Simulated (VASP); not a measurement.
# A VASP study of FeO (Wuestite) (PBEsol + U): structure first, properties next

Aim: relax FeO (Wuestite), then compute properties on the relaxed cell. The steps: magnetic order: ferromagnetic, magnetic order: antiferromagnetic, q = (0, 0, 1/2), magnetic order: antiferromagnetic, q = (1/2, 1/2, 0), the orders side by side, full relaxation (PBEsol + U), density, ELF and potential (PBEsol + U), bands along the symmetry lines (PBEsol + U), density of states (PBEsol + U), electric field gradients (PBEsol + U) and zone-centre phonons (PBEsol + U). The start is a cell from a database of measured crystal structures.

Program: VASP 6.6.1. Level of theory: PBEsol, DFT+U (Fe d 3 eV), spin-polarised from a ferromagnetic start (one magnetic atom a cell); plane waves and PAW (Fe, O), in the first sound run; inputs show where later runs differ. Results are calculated unless marked as measured.

**1. Starting point**

The structure is cubic, space group Fm-3m (No. 225). Conventional cell: a = 4.326 Å, b = 4.326 Å, c = 4.326 Å, α = 90.00°, β = 90.00°, γ = 90.00°. Fe has 6 O at 2.16 Å nearest. O has 6 Fe at 2.16 Å nearest. Farther neighbours and most contacts between anions are not listed.

As a file:

```xyz
2
Lattice="0.0000 2.1630 2.1630 2.1630 0.0000 2.1630 2.1630 2.1630 0.0000" Properties=species:S:1:pos:R:3 pbc="T T T"
Fe    0.0000    0.0000    0.0000
O     2.1630    2.1630    2.1630
```

**2. Magnetic order: ferromagnetic**

The properties of a magnet depend on its order, so a few collinear patterns are compared first on the cell as listed, beginning with all moments parallel. PBEsol restores the gradient expansion of exchange and is tuned for the cells of solids. A Hubbard U penalises fractional filling of the localised shell, which semilocal functionals favour.

INCAR

```
SYSTEM = FeO
PREC = Accurate
ENCUT = 520
EDIFF = 1E-06
NELM = 100
ISMEAR = 0
SIGMA = 0.05
LREAL = .FALSE.
ALGO = Normal
GGA = PS
NBANDS = 16
ISPIN = 2
MAGMOM = 3 0
LDAU = .TRUE.
LDAUTYPE = 2
LDAUL = 2 -1
LDAUU = 3 0
LDAUJ = 0 0
LDAUPRINT = 1
LASPH = .TRUE.
LMAXMIX = 4
LORBIT = 11
LWAVE = .FALSE.
LCHARG = .FALSE.
KPAR = 4
ISIF = 2
```

POSCAR

```
FeO
1.0
    0.0000000000      2.1630000000      2.1630000000
    2.1630000000      0.0000000000      2.1630000000
    2.1630000000      2.1630000000      0.0000000000
Fe O
1 1
Direct
    0.0000000000      0.0000000000      0.0000000000
    0.5000000000      0.5000000000      0.5000000000
```

KPOINTS

```
Automatic mesh
0
Gamma
9 9 9
0 0 0
```

Potentials, in the order of the species: Fe and O (PBE family, release 64).

Launch:

```bash
$ mpirun -np 4 vasp_std
```

The program printed:

```text
[banner, memory and clock lines left out]
running    4 mpi-ranks, on    1 nodes
 distrk:  each k-point on    1 cores,    4 groups
 distr:  one band on    1 cores,    1 groups

 POSCAR found type information on POSCAR FeO
 POSCAR found :  2 types and       2 ions
|                                                                             |
|               ----> ADVICE to this user running VASP <----                  |
|                                                                             |
|     You enforced a specific xc type in the INCAR file but a different       |
|     [... a line on the potential file left out ...]
|     I HOPE YOU KNOW WHAT YOU ARE DOING!                                     |
|                                                                             |

 LDA part: xc-table for (Slater+PW92), standard interpolation
 POSCAR, INCAR and KPOINTS ok, starting setup
 FFT: planning ... GRIDC
 FFT: planning ... GRID_SOFT
 FFT: planning ... GRID
 WAVECAR not read
 entering main loop
       N       E                     dE             d eps       ncg     rms          rms(c)
DAV:   1     0.651275936801E+02    0.65128E+02   -0.69092E+03  2400   0.103E+03
DAV:   2    -0.126207431478E+02   -0.77748E+02   -0.65681E+02  2480   0.213E+02
DAV:   3    -0.162365467807E+02   -0.36158E+01   -0.35807E+01  2760   0.504E+01
DAV:   4    -0.162608479089E+02   -0.24301E-01   -0.24300E-01  2680   0.405E+00
DAV:   5    -0.162610894823E+02   -0.24157E-03   -0.24157E-03  2792   0.399E-01    0.180E+01
DAV:   6    -0.145455415533E+02    0.17155E+01   -0.14233E+01  2968   0.647E+01    0.222E+01
DAV:   7    -0.143356661498E+02    0.20988E+00   -0.14277E+00  2664   0.271E+01    0.107E+01
DAV:   8    -0.143273200173E+02    0.83461E-02   -0.17077E-01  2688   0.365E+00    0.562E+00
DAV:   9    -0.143091961017E+02    0.18124E-01   -0.15216E-02  3192   0.145E+00    0.582E-01
DAV:  10    -0.143097181714E+02   -0.52207E-03   -0.24588E-03  2904   0.484E-01    0.937E-02
DAV:  11    -0.143097505189E+02   -0.32348E-04   -0.17883E-04  2984   0.207E-01    0.545E-02
DAV:  12    -0.143097665082E+02   -0.15989E-04   -0.10506E-05  2832   0.386E-02    0.234E-02
DAV:  13    -0.143097732671E+02   -0.67589E-05   -0.43888E-06  2872   0.238E-02    0.715E-03
DAV:  14    -0.143097738640E+02   -0.59689E-06   -0.74983E-07  1328   0.726E-03
   1 F= -.14309774E+02 E0= -.14308658E+02  d E =-.223187E-02  mag=     4.0028
```

The job ended after 4.4 s (4 MPI ranks of Intel Xeon 6975P-C (Granite Rapids), shared host; peak memory 0.57 GiB).

Lines that name or quote the potential files are left out of all logs, and their timing lines are given in words.

From OUTCAR (step 2):

```text
ion  position               nearest neighbor table
   1  0.000  0.000  0.000-   2 2.16   2 2.16   2 2.16   2 2.16   2 2.16   2 2.16
   2  0.500  0.500  0.500-   1 2.16   1 2.16   1 2.16   1 2.16   1 2.16   1 2.16

  LATTYP: Found a face centered cubic cell.
 ALAT       =     4.3260000000

 Subroutine GETGRP returns: Found 48 space group operations
 (whereof 48 operations were pure point group operations)

The static configuration has the point symmetry O_h .

 Found     35 irreducible k-points:

   k-points           NKPTS =     35   k-points in BZ     NKDIM =     35   number of bands    NBANDS=     16

   dimension x,y,z NGX =    24 NGY =   24 NGZ =   24
   dimension x,y,z NGXF=    48 NGYF=   48 NGZF=   48

   ENCUT  =  520.0 eV  38.22 Ry    6.18 a.u.   5.69  5.69  5.69*2*pi/ulx,y,z

   NELECT =      14.0000    total number of electrons

 k-points in reciprocal lattice and weights: Automatic mesh
   0.00000000  0.00000000  0.00000000       0.001
   0.11111111  0.00000000  0.00000000       0.011
   0.22222222  0.00000000  0.00000000       0.011
   0.33333333  0.00000000  0.00000000       0.011
   0.44444444  0.00000000  0.00000000       0.011
   0.11111111  0.11111111  0.00000000       0.008
   0.22222222  0.11111111  0.00000000       0.033
   0.33333333  0.11111111  0.00000000       0.033
   0.44444444  0.11111111  0.00000000       0.033
[...]
-0.33333333  0.44444444  0.11111111       0.033
  -0.33333333  0.44444444  0.22222222       0.033

atom =   1  type =  1  l = 2

 onsite density matrix

spin component  1

  0.9625 -0.0000  0.0000 -0.0000 -0.0000
 -0.0000  0.9625 -0.0000 -0.0000  0.0000
  0.0000 -0.0000  1.0079 -0.0000 -0.0000
 -0.0000 -0.0000 -0.0000  0.9625  0.0000
 -0.0000  0.0000 -0.0000  0.0000  1.0079

spin component  2

  0.3146 -0.0000 -0.0000 -0.0000  0.0000
 -0.0000  0.3146  0.0000 -0.0000 -0.0000
 -0.0000  0.0000  0.1212  0.0000 -0.0000
 -0.0000 -0.0000  0.0000  0.3146 -0.0000
  0.0000 -0.0000 -0.0000 -0.0000  0.1212

 occupancies and eigenvectors

  o =  0.1212  v =  0.0000  0.0000  0.0000  0.0000  0.0000  0.0000 -0.0000 -0.0063 -0.0000 -1.0000      0.0000  0.0000  0.0000  0.0000  0.0000  0.0000  0.0000  0.0000  0.0000  0.0000
  o =  0.1212  v =  0.0000  0.0000  0.0000  0.0000  0.0000  0.0000  0.0000 -1.0000  0.0000  0.0063      0.0000  0.0000  0.0000  0.0000  0.0000  0.0000  0.0000  0.0000  0.0000  0.0000
  o =  0.3146  v =  0.0000  0.0000  0.0000  0.0000  0.0000  0.0000  1.0000  0.0000 -0.0047  0.0000      0.0000  0.0000  0.0000  0.0000  0.0000  0.0000  0.0000  0.0000  0.0000  0.0000
  o =  0.3146  v =  0.0000  0.0000  0.0000  0.0000  0.0000  1.0000  0.0000  0.0000  0.0000  0.0000      0.0000  0.0000  0.0000  0.0000  0.0000  0.0000  0.0000  0.0000  0.0000  0.0000
  o =  0.3146  v =  0.0000  0.0000  0.0000  0.0000  0.0000  0.0000  0.0047 -0.0000  1.0000 -0.0000      0.0000  0.0000  0.0000  0.0000  0.0000  0.0000  0.0000  0.0000  0.0000  0.0000
  o =  0.9625  v =  0.0000  0.2482 -0.0000  0.9687 -0.0000  0.0000  0.0000  0.0000  0.0000  0.0000      0.0000  0.0000  0.0000  0.0000  0.0000  0.0000  0.0000  0.0000  0.0000  0.0000
  o =  0.9625  v =  0.0000  0.9687 -0.0000 -0.2482  0.0000  0.0000  0.0000  0.0000  0.0000  0.0000      0.0000  0.0000  0.0000  0.0000  0.0000  0.0000  0.0000  0.0000  0.0000  0.0000
  o =  0.9625  v =  1.0000  0.0000  0.0000  0.0000  0.0000  0.0000  0.0000  0.0000  0.0000  0.0000      0.0000  0.0000  0.0000  0.0000  0.0000  0.0000  0.0000  0.0000  0.0000  0.0000
  o =  1.0079  v =  0.0000  0.0000  0.9579  0.0000 -0.2871  0.0000  0.0000  0.0000  0.0000  0.0000      0.0000  0.0000  0.0000  0.0000  0.0000  0.0000  0.0000  0.0000  0.0000  0.0000
  o =  1.0079  v =  0.0000 -0.0000  0.2871  0.0000  0.9579  0.0000  0.0000  0.0000  0.0000  0.0000      0.0000  0.0000  0.0000  0.0000  0.0000  0.0000  0.0000  0.0000  0.0000  0.0000

 average (electrostatic) potential at core
       1 -44.3197       2 -70.2250

 E-fermi :   6.3081

 spin component 1
 k-point     1 :       0.0000    0.0000    0.0000
  band No.  band energies     occupation
    ...
      6       0.6039      1.00000
      7       2.3411      1.00000
      8       2.3411      1.00000
      9       2.3411      1.00000
     10       5.9482      1.00000
     11      21.2173      0.00000
     12      21.8008      0.00000
     13      21.8008      0.00000
     14      21.8008      0.00000
     15      26.2129      0.00000
    ...

 k-point     2 :       0.1111    0.0000    0.0000
  band No.  band energies     occupation
    ...
      5       0.6795      1.00000
      6       0.6795      1.00000
      7       1.9175      1.00000
      8       2.8407      1.00000
      9       2.8407      1.00000
     10       6.7966      0.00000
     11      18.9174      0.00000
     12      21.5920      0.00000
     13      21.5920      0.00000
     14      23.4139      0.00000
    ...

 k-point     3 :       0.2222    0.0000    0.0000
  band No.  band energies     occupation
    ...
      5       0.8886      1.00000
      6       0.8886      1.00000
      7       1.7657      1.00000
      8       3.6754      1.00000
      9       3.6754      1.00000
     10       8.2915      0.00000
     11      16.5803      0.00000
     12      20.5165      0.00000
     13      20.5165      0.00000
     14      23.9214      0.00000
    ...

 k-point     4 :       0.3333    0.0000    0.0000
  band No.  band energies     occupation
    ...
      5       1.1351      1.00000
      6       1.1351      1.00000
      7       1.9714      1.00000
      8       4.3847      1.00000
      9       4.3847      1.00000
     10       9.4559      0.00000
     11      14.9440      0.00000
     12      19.1710      0.00000
     13      19.1710      0.00000
     14      24.1414      0.00000
    ...

 k-point     5 :       0.4444    0.0000    0.0000
  band No.  band energies     occupation
    ...
      5       1.3013      1.00000
      6       1.3013      1.00000
      7       2.1912      1.00000
      8       4.7895      1.00000
      9       4.7895      1.00000
     10       9.8717      0.00000
     11      14.3105      0.00000
     12      18.3555      0.00000
     13      18.3555      0.00000
     14      24.4259      0.00000
    ...

 k-point     6 :       0.1111    0.1111    0.0000
  band No.  band energies     occupation
    ...
      5       0.5023      1.00000
      6       0.6449      1.00000
      7       2.4687      1.00000
      8       2.4687      1.00000
      9       2.5704      1.00000
     10       7.1278      0.00000
     11      18.9887      0.00000
     12      21.1102      0.00000
     13      21.1102      0.00000
     14      22.4601      0.00000
    ...

  Total       -1.2757973     -1.2757973     -1.2757973      0.0000000      0.0000000      0.0000000
  in kB     -100.9933325   -100.9933325   -100.9933325      0.0000000      0.0000000      0.0000000
  external PRESSURE =    -100.9933325 kB  Pullay stress =       0.0000000 kB

  energy-cutoff  :      520.00
  volume of cell :       20.24
      direct lattice vectors                 reciprocal lattice vectors
     0.000000000  2.163000000  2.163000000    -0.231160425  0.231160425  0.231160425
     2.163000000  0.000000000  2.163000000     0.231160425 -0.231160425  0.231160425
     2.163000000  2.163000000  0.000000000     0.231160425  0.231160425 -0.231160425

 POSITION                                       TOTAL-FORCE (eV/Angst)
 -----------------------------------------------------------------------------------
      0.00000      0.00000      0.00000        -0.000000     -0.000000     -0.000000
      2.16300      2.16300      2.16300         0.000000      0.000000      0.000000
 -----------------------------------------------------------------------------------
    total drift:                                0.000000     -0.000000      0.000000

  FREE ENERGIE OF THE ION-ELECTRON SYSTEM (eV)
  ---------------------------------------------------
  free  energy   TOTEN  =       -14.3097738640 eV

  energy  without entropy=      -14.3075419982  energy(sigma->0) =      -14.30865793

 total charge
# of ion       s       p       d       tot
------------------------------------------
    1        0.294   0.363   6.067   6.724
    2        1.548   3.426   0.000   4.975
--------------------------------------------------
tot          1.842   3.790   6.067  11.699

 magnetization (x)
# of ion       s       p       d       tot
------------------------------------------
    1        0.026   0.020   3.714   3.760
    2        0.024   0.205   0.000   0.229
--------------------------------------------------
tot          0.049   0.225   3.714   3.989

[... 6 further parts left out ...]
```

The k-mesh is coarse for a metal. The PAW data sets were made with PBE, which is usual practice but a small mismatch for other functionals. At this level the cell is under a tension of 10.1 GPa, so at these settings it is away from equilibrium.

Numbers from this step:

| Property | Result |
| --- | --- |
| SCF cycles | 14 |
| electrons | 14 |
| bands | 16 |
| irreducible k-points | 35 |
| symmetry operations | 48 |
| free energy (TOTEN) | -14.31 eV |
| energy at zero smearing | -14.31 eV |
| Fermi energy | 6.308 eV |
| pressure | -10.10 GPa |
| moment of the cell, from the last line of the log | 4.003 μB |
| metallic | yes |

Spin moment in the PAW sphere by atom:

```
atom  spin moment in the PAW sphere (μB)
 Fe1                                3.76
  O2                                0.23
```

The run ends ferromagnetic with a largest moment of 3.76 μB, and the mesh shows no gap.

(Part 1 of 9 ends here.)

[Lines on the potential files, build, host, timing and source positions are cut from VASP's logs without a mark.]

[Logs are printed without paths, hosts, clocks, repeated set-up lines and the standing remarks that a program may print on its own settings, such as how far it seeks lower states.]

[Hosts, paths, dates, database ids (printed as entryN), source tags and the programs' standing remarks are cut or masked in the printed files.]

[A measured line is paired with the nearest computed mode of its activity, which favours agreement.]

[In band tables of VASP the shares of atoms and orbitals are scaled to a sum of 1 inside the atoms' spheres.]
